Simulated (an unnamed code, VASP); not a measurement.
# HfS2: VASP beside the unnamed code

Aim: how closely do two programs agree when they are given the same cell, functional and k mesh? The cell is taken from a series of runs on this material, whose earlier steps may have relaxed, scaled, displaced or heated it; both programs get it as it stands. Other levels of theory on this material are compared in a session of their own.

Method: plane waves, with VASP 6.6.1 beside it; PBE with D3(BJ), in the unnamed code.

## 1. The structure

The structure is trigonal, space group P-3m1 (No. 164). Conventional cell: a = 3.607 Å, b = 3.607 Å, c = 5.771 Å, α = 90.00°, β = 90.00°, γ = 120.00°. Hf has 6 S at 2.54 Å nearest. S has 3 Hf at 2.54 Å nearest. Farther neighbours and most contacts between anions are not listed.

Structure file:

```xyz
3
Lattice="3.6065 0.0000 0.0000 -1.8033 3.1233 0.0000 0.0000 0.0000 5.7713" Properties=species:S:1:pos:R:3 pbc="T T T"
Hf    0.0000    0.0000    0.0000
S     1.8033    1.0411    4.3151
S     0.0000    2.0822    1.4561
```

## 2. VASP: relaxation of cell and atoms, PBE with D3(BJ)

The relaxed volume is the usual yardstick between codes: in a stiff, nearly cubic crystal its relative difference is about their pressure difference at one cell divided by the bulk modulus.

Lines of VASP's logs that name or quote its potential files are left out.

The input, INCAR:

```
SYSTEM = HfS2
PREC = Accurate
ENCUT = 500
EDIFF = 1E-07
NELM = 120
ISMEAR = 0
SIGMA = 0.01
LREAL = .FALSE.
ALGO = Normal
GGA = PE
IVDW = 12
NBANDS = 17
LASPH = .TRUE.
LORBIT = 11
LWAVE = .FALSE.
LCHARG = .FALSE.
ISIF = 3
IBRION = 2
NSW = 80
EDIFFG = -0.005
GGA_COMPAT = .FALSE.
NELMIN = 4
EFERMI = MIDGAP
KPAR = 2
```

The input, POSCAR:

```
HfS2
1.0
    3.6065070000      0.0000000000      0.0000000000
   -1.8032540000      3.1233270000      0.0000000000
    0.0000000000      0.0000000000      5.7712690000
Hf S
1 2
Direct
    0.0000000000      0.0000000000      0.0000000000
    0.6666668515      0.3333333333      0.7476918854
    0.3333334258      0.6666666667      0.2523079413
```

The input, KPOINTS:

```
Automatic mesh
0
Gamma
9 9 4
0 0 0
```

Potentials, in the order of the species: Hf_pv and S (PBE family, release 64).

Started as:

```console
mpirun -np 2 vasp_std
```

Numbers of over 12 decimals in the logs are rounded to 6 here.

Output:

```text
[banner, memory and clock lines left out]
running    2 mpi-ranks, on    1 nodes
 distrk:  each k-point on    1 cores,    2 groups
 distr:  one band on    1 cores,    1 groups

 POSCAR found type information on POSCAR HfS
 POSCAR found :  2 types and       3 ions
 LDA part: xc-table for (Slater+PW92), standard interpolation
 POSCAR, INCAR and KPOINTS ok, starting setup
 FFT: planning ... GRIDC
 FFT: planning ... GRID_SOFT
 FFT: planning ... GRID
 WAVECAR not read
 entering main loop
       N       E                     dE             d eps       ncg     rms          rms(c)
DAV:   1     0.903003100432E+02    0.90300E+02   -0.10869E+04  1470   0.112E+03
DAV:   2    -0.194693178623E+02   -0.10977E+03   -0.10719E+03  1929   0.237E+02
DAV:   3    -0.245743209176E+02   -0.51050E+01   -0.50890E+01  1955   0.455E+01
DAV:   4    -0.246343375995E+02   -0.60017E-01   -0.59978E-01  2025   0.574E+00
DAV:   5    -0.246355168214E+02   -0.11792E-02   -0.11790E-02  1989   0.748E-01    0.499E+01
DAV:   6    -0.229620417926E+02    0.16735E+01   -0.46728E+00  1692   0.105E+01    0.371E+01
DAV:   7    -0.229213423680E+02    0.40699E-01   -0.16428E+00  1963   0.745E+00    0.342E+00
DAV:   8    -0.228682651516E+02    0.53077E-01   -0.24010E-01  1745   0.285E+00    0.181E+00
DAV:   9    -0.228646374866E+02    0.36277E-02   -0.29007E-02  1867   0.100E+00    0.662E-01
DAV:  10    -0.228647869177E+02   -0.14943E-03   -0.30651E-03  1875   0.301E-01    0.342E-01
DAV:  11    -0.228648523056E+02   -0.65388E-04   -0.16218E-04  1934   0.863E-02    0.211E-01
DAV:  12    -0.228648423208E+02    0.99849E-05   -0.43409E-05  1824   0.355E-02    0.302E-02
DAV:  13    -0.228648439523E+02   -0.16315E-05   -0.53535E-06  1971   0.137E-02    0.288E-03
DAV:  14    -0.228648441704E+02   -0.21811E-06   -0.54056E-07  1837   0.430E-03    0.438E-03
DAV:  15    -0.228648442041E+02   -0.33746E-07   -0.34977E-08  1193   0.106E-03
   1 F= -.23886138E+02 E0= -.23886138E+02  d E =-.238861E+02
[...]
2 F= -.23885473E+02 E0= -.23885473E+02  d E =0.665638E-03
[...]
3 F= -.23886881E+02 E0= -.23886881E+02  d E =-.742295E-03
[...]
4 F= -.23886881E+02 E0= -.23886881E+02  d E =-.742182E-03
[...]
5 F= -.23886893E+02 E0= -.23886893E+02  d E =-.123802E-04
[...]
6 F= -.23886898E+02 E0= -.23886898E+02  d E =-.171004E-04
 curvature:  -1.02 expect dE=-0.539E-05 dE for cont linesearch -0.523E-07
 trial: gam= 0.30933 g(F)=  0.135E-06 g(S)=  0.513E-05 ort =-0.979E-06 (trialstep = 0.112E+01)
 search vector abs. value=  0.646E-05
 bond charge predicted
       N       E                     dE             d eps       ncg     rms          rms(c)
DAV:   1    -0.228589030392E+02    0.49383E-03   -0.66818E-04  1501   0.162E-01    0.487E-02
DAV:   2    -0.228588909501E+02    0.12089E-04   -0.36975E-05  1502   0.416E-02    0.165E-02
DAV:   3    -0.228588872092E+02    0.37410E-05   -0.53224E-06  1753   0.145E-02    0.683E-03
DAV:   4    -0.228588866280E+02    0.58113E-06   -0.19838E-06  1929   0.877E-03    0.696E-03
DAV:   5    -0.228588869187E+02   -0.29067E-06   -0.58596E-08  1017   0.178E-03    0.378E-03
DAV:   6    -0.228588871848E+02   -0.26611E-06   -0.38803E-08   784   0.135E-03    0.320E-04
DAV:   7    -0.228588871898E+02   -0.49322E-08   -0.55329E-09   763   0.576E-04
   7 F= -.23886901E+02 E0= -.23886901E+02  d E =-.372655E-05
 trial-energy change:   -0.000004  1 .order   -0.000003   -0.000006   -0.000001
 step:   1.2757(harm=  1.3781)  dis= 0.00028  next Energy=   -23.886901 (dE=-0.380E-05)
 reached required accuracy - stopping structural energy minimisation
```

OUTCAR, selected parts (step 2):

```text
ion  position               nearest neighbor table
   1  0.000  0.000  0.000-   3 2.54   3 2.54   2 2.54   3 2.54   2 2.54   2 2.54
   2  0.667  0.333  0.748-   1 2.54   1 2.54   1 2.54
   3  0.333  0.667  0.252-   1 2.54   1 2.54   1 2.54

  LATTYP: Found a hexagonal cell.
 ALAT       =     3.6065070000
 C/A-ratio  =     1.6002378479

 Subroutine GETGRP returns: Found 12 space group operations
 (whereof 12 operations were pure point group operations)

The static configuration has the point symmetry D_3d.

 Found     43 irreducible k-points:

   k-points           NKPTS =     43   k-points in BZ     NKDIM =     43   number of bands    NBANDS=     17

   dimension x,y,z NGX =    28 NGY =   28 NGZ =   42
   dimension x,y,z NGXF=    56 NGYF=   56 NGZF=   84

   ENCUT  =  500.0 eV  36.75 Ry    6.06 a.u.   6.58  6.58 10.52*2*pi/ulx,y,z

   NELECT =      22.0000    total number of electrons

 k-points in reciprocal lattice and weights: Automatic mesh
   0.00000000  0.00000000  0.00000000       0.003
   0.11111111  0.00000000  0.00000000       0.019
   0.22222222  0.00000000  0.00000000       0.019
   0.33333333  0.00000000  0.00000000       0.019
   0.44444444  0.00000000  0.00000000       0.019
   0.11111111  0.11111111  0.00000000       0.019
   0.22222222  0.11111111  0.00000000       0.037
   0.33333333  0.11111111  0.00000000       0.037
   0.44444444  0.11111111  0.00000000       0.019
[...]
0.33333333  0.22222222  0.50000000       0.037
   0.33333333  0.33333333  0.50000000       0.006

 Edisp (eV)   -1.02750

 average (electrostatic) potential at core
       1 -38.8378       2 -86.8880       3 -86.8880

 E-fermi :   4.2066

 k-point     1 :       0.0000    0.0000    0.0000
  band No.  band energies     occupation
    ...
      7       0.8738      2.00000
      8       0.8738      2.00000
      9       3.5925      2.00000
     10       3.5925      2.00000
     11       3.7548      2.00000
     12       5.6402      0.00000
     13       5.6402      0.00000
     14       6.1863      0.00000
     15       8.9740      0.00000
     16       8.9740      0.00000
    ...

 k-point     2 :       0.1111    0.0000    0.0000
  band No.  band energies     occupation
    ...
      7       0.7107      2.00000
      8       0.9488      2.00000
      9       2.7092      2.00000
     10       3.2452      2.00000
     11       3.7202      2.00000
     12       5.6254      0.00000
     13       6.0481      0.00000
     14       6.4126      0.00000
     15       8.6489      0.00000
     16       8.9779      0.00000
    ...

 k-point     3 :       0.2222    0.0000    0.0000
  band No.  band energies     occupation
    ...
      7       0.4487      2.00000
      8       1.1096      2.00000
      9       1.2302      2.00000
     10       2.7036      2.00000
     11       3.3027      2.00000
     12       5.3054      0.00000
     13       6.7204      0.00000
     14       6.9352      0.00000
     15       9.0430      0.00000
     16       9.2001      0.00000
    ...

 Edisp (eV)   -1.02801

  Total       0.01337     0.01337    -0.00493    -0.00000    -0.00000    -0.00000
  in kB       0.33145     0.33145    -0.12233    -0.00000    -0.00000    -0.00000
  external pressure =        0.18 kB  Pullay stress =        0.00 kB

  energy-cutoff  :      500.00
  volume of cell :       64.61
      direct lattice vectors                 reciprocal lattice vectors
     3.598156738  0.000000001 -0.000000000     0.277920078  0.160457260  0.000000000
    -1.799078867  3.116095458  0.000000000    -0.000000000  0.320914431 -0.000000000
    -0.000000000  0.000000000  5.762749048     0.000000000 -0.000000000  0.173528292

 POSITION                                       TOTAL-FORCE (eV/Angst)
 -----------------------------------------------------------------------------------
      0.00000      0.00000     -0.00000         0.000000     -0.000000      0.000000
      1.79908      1.03870      4.30878         0.000000     -0.000000     -0.004324
      0.00000      2.07740      1.45397        -0.000000      0.000000      0.004324
 -----------------------------------------------------------------------------------
    total drift:                               -0.000521     -0.000000      0.000522

  FREE ENERGIE OF THE ION-ELECTRON SYSTEM (eV)
  ---------------------------------------------------
  free  energy   TOTEN  =       -23.8869014012 eV

  energy  without entropy=      -23.8869014012  energy(sigma->0) =      -23.88690140

 reached required accuracy - stopping structural energy minimisation

 total charge
# of ion       s       p       d       tot
------------------------------------------
    1        0.313   6.538   1.457   8.308
    2        1.343   2.432   0.000   3.775
    3        1.343   2.432   0.000   3.775
--------------------------------------------------
tot          2.999  11.402   1.457  15.859

[... 3 further parts left out ...]
```

The run keeps the 12 symmetry operations of its start, so it cannot find a distortion of lower symmetry.

## 3. The unnamed code: relaxation of cell and atoms, PBE with D3(BJ)

The unnamed code runs on its PAW soft_1 files.

The same cell, functional and mesh now go to the unnamed code, which takes its cutoff from its data sets.

The input, input.yaml:

```yaml
crystal:
  lattice:
    - [3.6065074571, 0.0, 0.0]
    - [-1.8032537285, 3.1233270768, 0.0]
    - [0.0, 0.0, 5.7712685878]
  atoms:
    - { symbol: Hf, position: [0.0, 0.0, 0.0] }
    - { symbol: S, position: [0.6666666667, 0.3333333333, 0.7476919898] }
    - { symbol: S, position: [0.3333333333, 0.6666666667, 0.2523080102] }
kpoints:
  mp_grid: { grid: [9, 9, 4] }
hamiltonian:
  xc: pbe
  dispersion: d3bj
  pseudopotentials: { kind: paw, paw: { folder: soft_1 } }
scf:
  occupations: { method: fixed }
output:
  forces: true
  stress: true
  eigenvalues: true
relax:
  adjacent_minimum: "off"
  f_tol: 0.001
  max_steps: 60
  cell: { stress_tol: 0.01 }
```

Started as:

```console
dft run input.yaml --threads 4 --pin off --max-ram 15360MiB --backend cpu --events-out ev --progress --plain --runs-dir out
```

Output:

```text
Engine: dft, x86_64-unknown-linux-gnu
Pseudopotentials: kind: paw
Pseudopotential: Hf, paw, valence charge 26, recommended cutoff 420 eV (normal), soft_1/Hf.paw
Pseudopotential: S, paw, valence charge 6, recommended cutoff 420 eV (normal), soft_1/S.paw
Functional definition: PBE
  parameter kappa = 0.804
  parameter beta = 0.066725
  exchange = pbe_x(kappa = kappa, mu = beta*pi^2/3)
  correlation = pbe_c(beta = beta)
Crystal: 3 atoms, lattice volume = 65.009 Å³
Basis set: ecut = 420 eV, 1243 PW (Γ), exchange–correlation on 50×50×80 points (8 copies of the dense FFT grid, shifted against one another)
Bands: 23, of which v1, the nominal top of the filled ones, is band 19 counted from 1 (18 counted from 0)
Symmetry: 12 space group operations
Space group: P-3m1 (ITA 164), of the structure as read, at distance tolerance 4.0e-5 Å
k-points: 43 of 324
Non-local potential: Hf, projectors of the file, l = 0: 3, l = 1: 2, l = 2: 2, l = 3: 3
Non-local potential: S, projectors of the file, l = 0: 2, l = 1: 2, l = 2: 1
PAW form: soft (Blöchl's): semilocal exchange-correlation on the pseudo side does not see the compensation charge
PAW one-centre angular grid: Hf, 590 points (default); XC on 64 Gauss nodes
PAW one-centre angular grid: S, 110 points (default); XC on 64 Gauss nodes
Initial density: superposition of atomic densities (chi_scale 0.1, normalization cell, long waves kept (reshape's long-wave potential 0.06 eV rms))
Initial wavefunctions: pseudopotential atomic-orbital guess
Functional: x = pbe(κ = 0.804, μ = 0.219515), c = pbe(β = 0.066725)
SCF iter   1: F=—  HF=-17533.578502 eV  |F-HF|=—  |Δ(HF+E_count)|=         —  Δρ=6.15e-2  dr2=7.29e0  ethr=3.10e-3  ⟨swp⟩=4.7  Hψ=3897  notcnv=0  defer=79
preconditioner: auto → Resta (q_TF=auto, 2.495 Å⁻¹)  ε∞=5.1  [insulator: Δε(μ)=0.306 eV  Ē_g=12.391 eV  n_scr=22 (ndim 8)  ℏωp=25.2 eV  f_vac=0.015  ε∞_Penn≈5.1]
SCF iter   2: F=—  HF=-17532.200468 eV  |F-HF|=—  |Δ(HF+E_count)|=    1.38e0  Δρ=2.44e-2  dr2=6.41e-1  ethr=3.10e-3  ⟨swp⟩=3.1  Hψ=2218  notcnv=0  defer=73
SCF iter   3: F=—  HF=-17532.029392 eV  |F-HF|=—  |Δ(HF+E_count)|=   1.71e-1  Δρ=1.21e-2  dr2=1.36e-1  ethr=1.69e-3  ⟨swp⟩=2.0  Hψ=1722  notcnv=0  defer=80
SCF iter   4: F=—  HF=-17532.003207 eV  |F-HF|=—  |Δ(HF+E_count)|=   2.62e-2  Δρ=5.78e-3  dr2=2.19e-2  ethr=3.57e-4  ⟨swp⟩=2.0  Hψ=1899  notcnv=0  defer=80
SCF iter   5: F=—  HF=-17532.004614 eV  |F-HF|=—  |Δ(HF+E_count)|=   1.41e-3  Δρ=1.94e-3  dr2=2.54e-3  ethr=5.76e-5  ⟨swp⟩=2.0  Hψ=1705  notcnv=0  defer=83
SCF iter   6: F=—  HF=-17532.006056 eV  |F-HF|=—  |Δ(HF+E_count)|=   1.44e-3  Δρ=4.44e-4  dr2=1.57e-4  ethr=6.68e-6  ⟨swp⟩=2.0  Hψ=1723  notcnv=0  defer=83
SCF iter   7: F=—  HF=-17532.006329 eV  |F-HF|=—  |Δ(HF+E_count)|=   2.74e-4  Δρ=1.19e-4  dr2=1.73e-5  ethr=4.13e-7  ⟨swp⟩=2.0  Hψ=1824  notcnv=0  defer=65
SCF iter   8: F=—  HF=-17532.006413 eV  |F-HF|=—  |Δ(HF+E_count)|=   8.41e-5  Δρ=3.03e-5  dr2=6.40e-7  ethr=4.54e-8  ⟨swp⟩=2.0  Hψ=1635  notcnv=0  defer=41
SCF iter   9: F=-17532.006415 eV  HF=-17532.006415 eV  |F-HF|=1.31e-7  |Δ(HF+E_count)|=   1.41e-6  Δρ=9.06e-6  dr2=7.33e-8  ethr=2.63e-10  ⟨swp⟩=10.4  Hψ=6102  notcnv=0
SCF 1 converged in 9 iterations: F = -17532.006415 eV  dr2 = 7.33e-8
  greatest PAW one-centre occupation: 0.999 electrons in one spin orbital (limit 2), on the Hf atom at site 0 (counted from 0), in its partial waves of l = 0
relax step   1: F+E_penalty+E_count = -17532.00641477 eV  Δ(F+E_penalty+E_count) = +0.000e0 eV  max|allowed force component| = 9.589e-4 eV/Å  Δτ_max = 0.0000 Å  P = -0.018 GPa  Ω = 65.009 Å³  (9 SCF iters, dr2 threshold 1.00e-7 eV, accepted)
[...]
relax step   2: F+E_penalty+E_count = -17532.00643139 eV  Δ(F+E_penalty+E_count) = -1.662e-5 eV  max|allowed force component| = 4.883e-3 eV/Å  Δτ_max = 0.0017 Å  P = -0.001 GPa  Ω = 64.932 Å³  energy of the carried Pulay correction = +1.633e-5 eV  (6 SCF iters, dr2 threshold 1.15e-9 eV, accepted)
[...]
relax step   3: F+E_penalty+E_count = -17532.00642978 eV  Δ(F+E_penalty+E_count) = +1.619e-6 eV  max|allowed force component| = 6.805e-4 eV/Å  Δτ_max = 0.0008 Å  P = +0.006 GPa  Ω = 64.958 Å³  energy of the carried Pulay correction = +1.087e-5 eV  (6 SCF iters, dr2 threshold 1.49e-9 eV, accepted)
[...]
relax step   4: F+E_penalty+E_count = -17532.00641805 eV  Δ(F+E_penalty+E_count) = +1.173e-5 eV  max|allowed force component| = 6.866e-4 eV/Å  Δτ_max = 0.0000 Å  P = +0.006 GPa  Ω = 64.958 Å³  stress off target by 7.14e-3 GPa  SCF on the basis re-selected at this cell (its energy is not comparable with the rows above)  (9 SCF iters)
basis re-selected at this cell: Δ(F+E_penalty+E_count) = +1.173e-5 eV, ΔP = -0.000 GPa vs the last step (what re-selecting the basis moved, of the pressure what is left beyond the Pulay correction that the steps carried, after the strain that the cell walked since its last selection, with what the two solves' SCF thresholds leave and, on support functions, any second-order correction that the steps lacked; it is no m [...]
SCF converged after 9 iterations
Free energy (F): -17532.006418 eV
Harris-Foulkes:  -17532.006418 eV  (|F-HF|=0.00e0)
Internal energy: -17532.006418 eV  (E = F + TS)
E sigma→0 (E₀):  -17532.006418 eV
Fermi energy:    9.062939 eV
--- Per-component energies (eV) ---
  E_band       = -213.581571
  E_kinetic    = 617.067399
  E_local      = -9288.940120  (includes V_loc(G=0)·N_el)
  E_nonlocal   = 130.112577
  E_hartree    = 4413.648332
  E_xc         = -444.276315
  E_vxc        = -420.087590  (∫ρ·V_xc dr)
  E_paw        = -8914.904464  (= ΣΔE_a)
  E_vpaw       = -79.030597  (= ΣTr[D̂ρ^β])
  E_aug_tail   = 0.000081  (compensation charges beyond the density's cutoff)
  E_ewald      = -4043.691428
  E_disp       = -1.022480  (pairwise vdW)
  E_smearing   = -0.000000  (= −TS)
  E_closure    = -0.000000  (closes the sum)
  Σ components = -17532.006418   (vs F -17532.006418, Δ=0.00e0)
--- Forces (eV/Å), atoms counted from 1 ---
  atom   1  Hf     0.00000000     0.00000000     0.00000000
  atom   2  S     -0.00000000     0.00000000    -0.00068664
  atom   3  S      0.00000000    -0.00000000     0.00068664
  max |Σ_I F_I| component: 9.25e-18 eV/Å
--- Stress (GPa, compression-positive) ---
        0.007136       0.000000       0.000000
        0.000000       0.007136       0.000000
        0.000000       0.000000       0.002533
  P = ⅓ Tr σ = 0.0056 GPa (0.056 kbar)
--- Band table (eV; the first three rows and the last of 43) ---
  k-point 0: bands = [... 15 lower, 6.1540, 8.8853, 8.8853, 9.0629, 10.9128, 10.9128, 11.4656, 14.2205]
  k-point 1: bands = [... 15 lower, 6.1811, 8.0809, 8.7942, 8.7942, 10.8847, 10.8847, 11.6853, 14.4777]
  k-point 2: bands = [... 15 lower, 6.2094, 6.9601, 8.7054, 8.7054, 10.8561, 10.8561, 11.7709, 14.7664]
  k-point 42: bands = [... 15 lower, 5.2108, 6.5937, 7.0991, 7.0991, 11.7671, 12.2137, 12.2137, 15.2896]
--- Relaxed structure (3 steps of the walk, 3 accepted, 1 SCFs on fresh bases) ---
  F+E_penalty+E_count = -17532.00641805 eV   max|allowed force component| = 6.866e-4 eV/Å   (the final SCF, on the basis selected at the relaxed cell)
  cell:  # Å, volume = 64.9578 Å³
    - [3.606093, -2.8864149544349837e-11, 0]
    - [-1.803046, 3.122968, 0]
    - [0, 0, 5.768022]
  atoms:
    - { symbol: Hf, position: [0, 0, 0.0] }
    - { symbol: S, position: [0.666667, 0.333333, 0.747535] }
    - { symbol: S, position: [0.333333, 0.666667, 0.252465] }
```

It took 4.2 s on 4 threads of Intel Xeon 6975P-C (Granite Rapids), shared host; peak memory 0.47 GiB.

In the SCF lines HF is the Harris–Foulkes energy and dr2 the Hartree energy of the density residual, in eV; the loop may stop once dr2 is under the threshold and the program's other checks hold. Hψ counts applications of the Hamiltonian.

## 4. Side by side

Known differences besides the potentials themselves: fixed occupations in the unnamed code, narrow Gaussian smearing in VASP; the data sets hold 38 valence electrons in the unnamed code (on its PAW soft_1 files) and 22 in VASP; the cutoff is 420 eV in the unnamed code and 500 eV in VASP; the unnamed code adds a Pulay correction to the stress that steers its cell, VASP none. Total energies have different zeros and are not compared.

Compared:

```tsv
quantity	unnamed code	VASP	difference
volume (Å³)	64.96	64.61	+0.53 %
edge a after relaxation, in the typed setting (Å)	3.606	3.598	+0.22 %
edge c after relaxation, in the typed setting (Å)	5.768	5.763	+0.09 %
```

## 5. Summary of results

```yaml
difference_in_volume_relaxation_of_cell_and_atoms_pbe_with_d3_bj: 0.53 %
```

The difference in volume is 0.53 % (relaxation of cell and atoms, PBE with D3(BJ)), within the 1.2 % picked in this series as the mark of a large difference, as far as the stopping tolerances let one tell. The data sets hold unlike numbers of valence electrons (38 in the unnamed code and 22 in VASP), so part of the differences may come from the potentials. 7 further pairs of this series are not shown here. Such differences can come from data sets, numerical settings and the points named under the comparisons, not from the functional's error against experiment.

[Lines on the potential files, build, host, timing and source positions are cut from VASP's logs without a mark.]

[Logs are printed without paths, hosts, clocks, repeated set-up lines and the standing remarks that a program may print on its own settings, such as how far it seeks lower states.]

[Hosts, paths, dates, database ids (printed as entryN), source tags and the programs' standing remarks are cut or masked in the printed files.]

[VASP runs that did not converge can be left out without a line of their own.]
